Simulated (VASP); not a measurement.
# YB6: the relaxed cell at several levels

How close do the usual functionals, with and without dispersion, come to the cell of YB6? The levels: LDA, PBEsol, r2SCAN, r2SCAN + rVV10, r2SCAN + D4 and PBEsol + D3(BJ). The start is a cell from a database of measured crystal structures.

Method: LDA; plane waves and PAW (Y_sv, B), in the first sound run; inputs show where later runs differ, in VASP 6.6.1.

The database entry behind the starting cell differs from later determinations by our own check (about 0.3 % long, ideal inner coordinate), so it need not match the best structure at ambient conditions.

## Step 1: The structure

Before any relaxation, the start is as follows. Symmetry: Pm-3m, No. 221, cubic system. Conventional cell: a = 4.113 Å, b = 4.113 Å, c = 4.113 Å, α = 90.00°, β = 90.00°, γ = 90.00°. Nearest to Y lie 24 B at 3.03 Å. Nearest to B lie 6 B at 1.70 to 2.41 Å and 4 Y at 3.03 Å. Farther neighbours are not listed.

## Step 2: Relaxation with LDA

The start need not lie at this functional's minimum. ISIF = 3 frees volume, shape and positions, and EDIFFG sets the threshold on forces and stress at which the search stops. LDA, the lowest rung, knows the local density alone.

Input file INCAR:

```
SYSTEM = YB6
PREC = Accurate
ENCUT = 520
EDIFF = 1E-06
NELM = 100
ISMEAR = -1
SIGMA = 0.05
LREAL = .FALSE.
ALGO = Normal
GGA = CA
NBANDS = 21
LASPH = .TRUE.
LORBIT = 11
LWAVE = .FALSE.
LCHARG = .FALSE.
KPAR = 8
IBRION = 2
NSW = 60
ISIF = 3
EDIFFG = -0.01
```

Input file POSCAR:

```
YB6
1.0
    4.1130000000      0.0000000000      0.0000000000
    0.0000000000      4.1130000000      0.0000000000
    0.0000000000      0.0000000000      4.1130000000
Y B
1 6
Direct
    0.0000000000      0.0000000000      0.0000000000
    0.2070000000      0.5000000000      0.5000000000
    0.5000000000      0.2070000000      0.5000000000
    0.7930000000      0.5000000000      0.5000000000
    0.5000000000      0.7930000000      0.5000000000
    0.5000000000      0.5000000000      0.2070000000
    0.5000000000      0.5000000000      0.7930000000
```

Input file KPOINTS:

```
Automatic mesh
0
Gamma
5 5 5
0 0 0
```

The projector-augmented-wave data sets are Y_sv and B (PBE family, release 64).

Launch:

```
$ mpirun -np 8 vasp_std
```

What it wrote:

```text
[banner, memory and clock lines left out]
running    8 mpi-ranks, on    1 nodes
 distrk:  each k-point on    1 cores,    8 groups
 distr:  one band on    1 cores,    1 groups

 POSCAR found type information on POSCAR Y B
 POSCAR found :  2 types and       7 ions
|                                                                             |
|           W    W    AA    RRRRR   N    N  II  N    N   GGGG   !!!           |
|           W    W   A  A   R    R  NN   N  II  NN   N  G    G  !!!           |
|           W    W  A    A  R    R  N N  N  II  N N  N  G       !!!           |
|           W WW W  AAAAAA  RRRRR   N  N N  II  N  N N  G  GGG   !            |
|           WW  WW  A    A  R   R   N   NN  II  N   NN  G    G                |
|           W    W  A    A  R    R  N    N  II  N    N   GGGG   !!!           |
|                                                                             |
|     For optimal performance we recommend to set                             |
|       NCORE = 2 up to number-of-cores-per-socket                            |
|     NCORE specifies how many cores store one orbital (NPAR=cpu/NCORE).      |
|     This setting can greatly improve the performance of VASP for DFT.       |
|     The default, NCORE=1 might be grossly inefficient on modern             |
|     multi-core architectures or massively parallel machines. Do your        |
|     Unfortunately you need to use the default for GW and RPA                |
|     calculations (for HF NCORE is supported but not extensively tested      |
|     yet).                                                                   |
|                                                                             |

|                                                                             |
|               ----> ADVICE to this user running VASP <----                  |
|                                                                             |
|     You enforced a specific xc type in the INCAR file but a different       |
|     [... a line on the potential file left out ...]
|     I HOPE YOU KNOW WHAT YOU ARE DOING!                                     |
|                                                                             |

 LDA part: xc-table for (Slater(with rela. corr.)+CA(PZ))
 , standard interpolation
 POSCAR, INCAR and KPOINTS ok, starting setup
 FFT: planning ... GRIDC
 FFT: planning ... GRID_SOFT
 FFT: planning ... GRID
 WAVECAR not read
 entering main loop
       N       E                     dE             d eps       ncg     rms          rms(c)
DAV:   1     0.828257107486E+02    0.82826E+02   -0.14012E+04   420   0.128E+03
DAV:   2    -0.583276565184E+02   -0.14115E+03   -0.13708E+03   556   0.259E+02
DAV:   3    -0.630154542854E+02   -0.46878E+01   -0.46414E+01   680   0.410E+01
DAV:   4    -0.630782141453E+02   -0.62760E-01   -0.62479E-01   576   0.406E+00
DAV:   5    -0.630799495018E+02   -0.17354E-02   -0.17339E-02   575   0.525E-01    0.146E+01
DAV:   6    -0.544491534385E+02    0.86308E+01   -0.14540E+01   567   0.221E+01    0.124E+01
DAV:   7    -0.536937830490E+02    0.75537E+00   -0.83264E+00   596   0.126E+01    0.119E+01
DAV:   8    -0.539453901908E+02   -0.25161E+00   -0.29522E+00   533   0.870E+00    0.192E+00
DAV:   9    -0.536455352166E+02    0.29985E+00   -0.11991E+00   487   0.529E+00    0.290E-01
DAV:  10    -0.536478901553E+02   -0.23549E-02   -0.61932E-02   532   0.136E+00    0.808E-01
DAV:  11    -0.536480482107E+02   -0.15806E-03   -0.27745E-03   577   0.264E-01    0.271E-01
DAV:  12    -0.536475927829E+02    0.45543E-03   -0.16161E-03   515   0.198E-01    0.123E-01
DAV:  13    -0.536475826703E+02    0.10113E-04   -0.19973E-04   564   0.793E-02    0.181E-02
DAV:  14    -0.536475820766E+02    0.59368E-06   -0.80498E-06   521   0.179E-02
   1 F= -.53647582E+02 E0= -.53639284E+02  d E =-.536476E+02
 curvature:   0.00 expect dE= 0.000E+00 dE for cont linesearch  0.000E+00
 trial: gam= 0.00000 g(F)=  0.114E+01 g(S)=  0.123E+00 ort = 0.000E+00 (trialstep = 0.100E+01)
 search vector abs. value=  0.127E+01
 bond charge predicted
       N       E                     dE             d eps       ncg     rms          rms(c)
DAV:   1    -0.538262149533E+02   -0.17863E+00   -0.95117E+01   440   0.559E+01    0.604E+00
DAV:   2    -0.531683524598E+02    0.65786E+00   -0.30877E+00   501   0.113E+01    0.264E+00
DAV:   3    -0.529810713078E+02    0.18728E+00   -0.86157E-01   534   0.524E+00    0.178E+00
DAV:   4    -0.529909140474E+02   -0.98427E-02   -0.85395E-02   541   0.157E+00    0.137E+00
DAV:   5    -0.529952877796E+02   -0.43737E-02   -0.11760E-02   692   0.365E-01    0.251E-01
DAV:   6    -0.529949695901E+02    0.31819E-03   -0.10046E-03   582   0.163E-01    0.832E-02
DAV:   7    -0.529950551744E+02   -0.85584E-04   -0.13824E-04   534   0.839E-02    0.384E-02
DAV:   8    -0.529950511638E+02    0.40106E-05   -0.29088E-05   541   0.290E-02    0.694E-03
DAV:   9    -0.529950514403E+02   -0.27651E-06   -0.11890E-06   405   0.800E-03
   2 F= -.52995051E+02 E0= -.52986871E+02  d E =0.652531E+00
[...]
3 F= -.53876620E+02 E0= -.53867308E+02  d E =-.229038E+00
[...]
4 F= -.53902255E+02 E0= -.53893689E+02  d E =-.256351E-01
[...]
5 F= -.53911746E+02 E0= -.53902912E+02  d E =-.351266E-01
[...]
6 F= -.53911322E+02 E0= -.53902648E+02  d E =0.424326E-03
 trial-energy change:    0.000424  1 .order    0.000422   -0.000920    0.001765
 step:   0.2789(harm=  0.2789)  dis= 0.00084  next Energy=   -53.911904 (dE=-0.158E-03)
 bond charge predicted
       N       E                     dE             d eps       ncg     rms          rms(c)
DAV:   1    -0.539121140889E+02   -0.79182E-03   -0.26696E-02   430   0.908E-01    0.922E-02
DAV:   2    -0.539119432184E+02    0.17087E-03   -0.81095E-04   493   0.174E-01    0.392E-02
DAV:   3    -0.539119020065E+02    0.41212E-04   -0.19207E-04   460   0.746E-02    0.182E-02
DAV:   4    -0.539119031455E+02   -0.11390E-05   -0.15638E-05   515   0.226E-02    0.140E-02
DAV:   5    -0.539119037183E+02   -0.57276E-06   -0.19942E-06   444   0.544E-03
   7 F= -.53911904E+02 E0= -.53903127E+02  d E =-.157311E-03
 curvature:  -0.15 expect dE=-0.609E-07 dE for cont linesearch -0.252E-07
 trial: gam=-0.00878 g(F)=  0.883E-07 g(S)=  0.331E-06 ort = 0.143E-04 (trialstep = 0.707E+00)
 search vector abs. value=  0.259E-06
 reached required accuracy - stopping structural energy minimisation
```

Elapsed: 14 s, on 8 MPI ranks of Intel Xeon 6975P-C (Granite Rapids), shared host; peak memory 1.5 GiB.

The logs omit lines about the potential files and the build; timing stands in the text.

Parts of OUTCAR (step 2):

```text
ion  position               nearest neighbor table
   1  0.000  0.000  0.000-   2 3.03   3 3.03   4 3.03   5 3.03   6 3.03   7 3.03   2 3.03   3 3.03
                             4 3.03   5 3.03   2 3.03   4 3.03   6 3.03   7 3.03   2 3.03   4 3.03
   2  0.207  0.500  0.500-   4 1.70   3 1.70   5 1.70   6 1.70   7 1.70   1 3.03   1 3.03   1 3.03
                             1 3.03
   3  0.500  0.207  0.500-   5 1.70   4 1.70   2 1.70   6 1.70   7 1.70   1 3.03   1 3.03   1 3.03
                             1 3.03
   4  0.793  0.500  0.500-   2 1.70   3 1.70   5 1.70   6 1.70   7 1.70   1 3.03   1 3.03   1 3.03
                             1 3.03
   5  0.500  0.793  0.500-   3 1.70   2 1.70   4 1.70   6 1.70   7 1.70   1 3.03   1 3.03   1 3.03
                             1 3.03
   6  0.500  0.500  0.207-   7 1.70   3 1.70   4 1.70   5 1.70   2 1.70   1 3.03   1 3.03   1 3.03
                             1 3.03
   7  0.500  0.500  0.793-   6 1.70   3 1.70   4 1.70   5 1.70   2 1.70   1 3.03   1 3.03   1 3.03
                             1 3.03

  LATTYP: Found a simple cubic cell.
 ALAT       =     4.1130000000

 Subroutine GETGRP returns: Found 48 space group operations
 (whereof 48 operations were pure point group operations)

The static configuration has the point symmetry O_h .

 Found     10 irreducible k-points:

   k-points           NKPTS =     10   k-points in BZ     NKDIM =     10   number of bands    NBANDS=     21

   dimension x,y,z NGX =    32 NGY =   32 NGZ =   32
   dimension x,y,z NGXF=    64 NGYF=   64 NGZF=   64

   ENCUT  =  520.0 eV  38.22 Ry    6.18 a.u.   7.65  7.65  7.65*2*pi/ulx,y,z

   NELECT =      29.0000    total number of electrons

 k-points in reciprocal lattice and weights: Automatic mesh
   0.00000000  0.00000000  0.00000000       0.008
   0.20000000  0.00000000  0.00000000       0.048
   0.40000000  0.00000000  0.00000000       0.048
   0.20000000  0.20000000  0.00000000       0.096
   0.40000000  0.20000000  0.00000000       0.192
   0.40000000  0.40000000  0.00000000       0.096
   0.20000000  0.20000000  0.20000000       0.064
   0.40000000  0.20000000  0.20000000       0.192
   0.40000000  0.40000000  0.20000000       0.192
   0.40000000  0.40000000  0.40000000       0.064

 average (electrostatic) potential at core
       1 -35.1413       2 -25.9066       3 -25.9066       4 -25.9066       5 -25.9066
       6 -25.9066       7 -25.9066

 E-fermi :   6.5132

 k-point     1 :       0.0000    0.0000    0.0000
  band No.  band energies     occupation
    ...
     10      -0.4942      2.00000
     11      -0.4942      2.00000
     12       4.5054      2.00000
     13       4.5054      2.00000
     14       4.5054      2.00000
     15       7.5916      0.00000
     16       7.5916      0.00000
     17       7.6688      0.00000
     18       7.6688      0.00000
     19       7.6688      0.00000
    ...

 k-point     2 :       0.2000    0.0000    0.0000
  band No.  band energies     occupation
    ...
     11       1.0684      2.00000
     12       3.6249      2.00000
     13       3.6249      2.00000
     14       4.6966      2.00000
     15       5.4642      2.00000
     16       7.9565      0.00000
     17       8.4659      0.00000
     18       8.4659      0.00000
     19       9.1128      0.00000
     20       9.5733      0.00000
    ...

 k-point     3 :       0.4000    0.0000    0.0000
  band No.  band energies     occupation
    ...
     11       2.7081      2.00000
     12       2.7081      2.00000
     13       2.8336      2.00000
     14       4.0508      2.00000
     15       5.0957      2.00000
     16       7.8936      0.00000
     17       7.8936      0.00000
     18       8.2328      0.00000
     19       8.6867      0.00000
     20       9.7188      0.00000
    ...

  Total        0.0039987      0.0039987      0.0039987     -0.0000000      0.0000000     -0.0000000
  in kB        0.0966386      0.0966386      0.0966386     -0.0000000      0.0000000     -0.0000000
  external PRESSURE =       0.0966386 kB  Pullay stress =       0.0000000 kB

  energy-cutoff  :      520.00
  volume of cell :       66.29
      direct lattice vectors                 reciprocal lattice vectors
     4.047251662 -0.000000000 -0.000000000     0.247081250 -0.000000000  0.000000000
     0.000000000  4.047251662  0.000000000     0.000000000  0.247081250  0.000000000
    -0.000000000 -0.000000000  4.047251662     0.000000000 -0.000000000  0.247081250

 POSITION                                       TOTAL-FORCE (eV/Angst)
 -----------------------------------------------------------------------------------
      0.00000      0.00000      0.00000         0.000000     -0.000000     -0.000000
      0.80576      2.02363      2.02363         0.000552     -0.000000     -0.000000
      2.02363      0.80576      2.02363         0.000000      0.000552     -0.000000
      3.24149      2.02363      2.02363        -0.000552      0.000000     -0.000000
      2.02363      3.24149      2.02363         0.000000     -0.000552     -0.000000
      2.02363      2.02363      0.80576         0.000000     -0.000000      0.000552
      2.02363      2.02363      3.24149         0.000000      0.000000     -0.000552
 -----------------------------------------------------------------------------------
    total drift:                                0.000000      0.000000     -0.000000

  FREE ENERGIE OF THE ION-ELECTRON SYSTEM (eV)
  ---------------------------------------------------
  free  energy   TOTEN  =       -53.9119037183 eV

  energy  without entropy=      -53.8943507325  energy(sigma->0) =      -53.90312723

 reached required accuracy - stopping structural energy minimisation

 total charge
# of ion       s       p       d       f       tot
--------------------------------------------------
    1        2.105   6.193   0.948   0.061   9.307
    2        0.699   1.439   0.000   0.000   2.138
    3        0.699   1.439   0.000   0.000   2.138
    4        0.699   1.439   0.000   0.000   2.138
    5        0.699   1.439   0.000   0.000   2.138
    6        0.699   1.439   0.000   0.000   2.138
    7        0.699   1.439   0.000   0.000   2.138
--------------------------------------------------
tot          6.301  14.826   0.948   0.061  22.136

[... 3 further parts left out ...]
```

This run has no spin polarisation. Its electron count is odd, so without a moment it is a metal by construction. The k-mesh is coarse for a metal. The PAW data sets were made with PBE, though LDA sets exist; this is a small mismatch. The run keeps the 48 symmetry operations of its start, so it cannot find a distortion of lower symmetry.

Step by step:

| step | energy less that of the first step (eV) | largest force (eV/Å) | pressure (GPa) | volume (Å³) |
| --- | --- | --- | --- | --- |
| 1 | 0.0000 | 1.9861 | -5.62 | 69.58 |
| 2 | 0.6525 | 5.0993 | 1.20 | 66.12 |
| 3 | -0.2290 | 0.2002 | -5.37 | 68.31 |
| 4 | -0.2547 | 0.0128 | 3.01 | 65.25 |
| 5 | -0.2642 | 0.0625 | 0.01 | 66.27 |
| 6 | -0.2637 | 0.1200 | -0.01 | 66.33 |
| 7 | -0.2643 | 0.0006 | 0.01 | 66.29 |

| conventional cell, symmetrised | before | after | change |
| --- | --- | --- | --- |
| a (Å) | 4.113 | 4.047 | -1.6 % |
| b (Å) | 4.113 | 4.047 | -1.6 % |
| c (Å) | 4.113 | 4.047 | -1.6 % |
| volume (Å³/atom) | 9.94 | 9.47 | -4.7 % |

The atoms that moved most (Å, as changes of fractional coordinates times the final cell):

| atom | dx | dy | dz | length |
| --- | --- | --- | --- | --- |
| B2 | -0.032 | 0.000 | 0.000 | 0.032 |
| B3 | 0.000 | -0.032 | 0.000 | 0.032 |
| B6 | 0.000 | 0.000 | -0.032 | 0.032 |
| B4 | 0.032 | 0.000 | 0.000 | 0.032 |
| B7 | 0.000 | 0.000 | 0.032 | 0.032 |
| B5 | 0.000 | 0.032 | 0.000 | 0.032 |

The relaxed structure:

```cif
data_structure
_symmetry_space_group_name_H-M 'P 1'
_symmetry_Int_Tables_number 1
_cell_length_a 4.0473
_cell_length_b 4.0473
_cell_length_c 4.0473
_cell_angle_alpha 90.000
_cell_angle_beta 90.000
_cell_angle_gamma 90.000
_cell_volume 66.29
loop_
_atom_site_label
_atom_site_type_symbol
_atom_site_fract_x
_atom_site_fract_y
_atom_site_fract_z
_atom_site_occupancy
Y1 Y 0.00000 0.00000 0.00000 1
B2 B 0.19909 0.50000 0.50000 1
B3 B 0.50000 0.19909 0.50000 1
B4 B 0.80091 0.50000 0.50000 1
B5 B 0.50000 0.80091 0.50000 1
B6 B 0.50000 0.50000 0.19909 1
B7 B 0.50000 0.50000 0.80091 1
```

Numbers from this step:

```
electrons                       : 29
bands                           : 21
irreducible k-points            : 10
symmetry operations             : 48
free energy (TOTEN)             : -53.9119 eV
energy at zero smearing         : -53.9031 eV
Fermi energy                    : 6.513 eV
pressure                        : 0.009664 GPa
metallic                        : yes
SCF cycles over all ionic steps : 62
```

It ends with a largest force of 0.001 eV/Å and a pressure of 0.01 GPa. The volume lies -4.7 % from that of the database's start, which holds the thermal and zero-point expansion of its experiment. LDA is known to overbind. The conventional cell has a = 4.047 Å.

(Part 1 of 3 ends here.)

[Lines on the potential files, build, host, timing and source positions are cut from VASP's logs without a mark.]

[Logs are printed without paths, hosts, clocks, repeated set-up lines and the standing remarks that a program may print on its own settings, such as how far it seeks lower states.]

[Hosts, paths, dates, database ids (printed as entryN), source tags and the programs' standing remarks are cut or masked in the printed files.]

[A measured line is paired with the nearest computed mode of its activity, which favours agreement.]

[In band tables of VASP the shares of atoms and orbitals are scaled to a sum of 1 inside the atoms' spheres.]
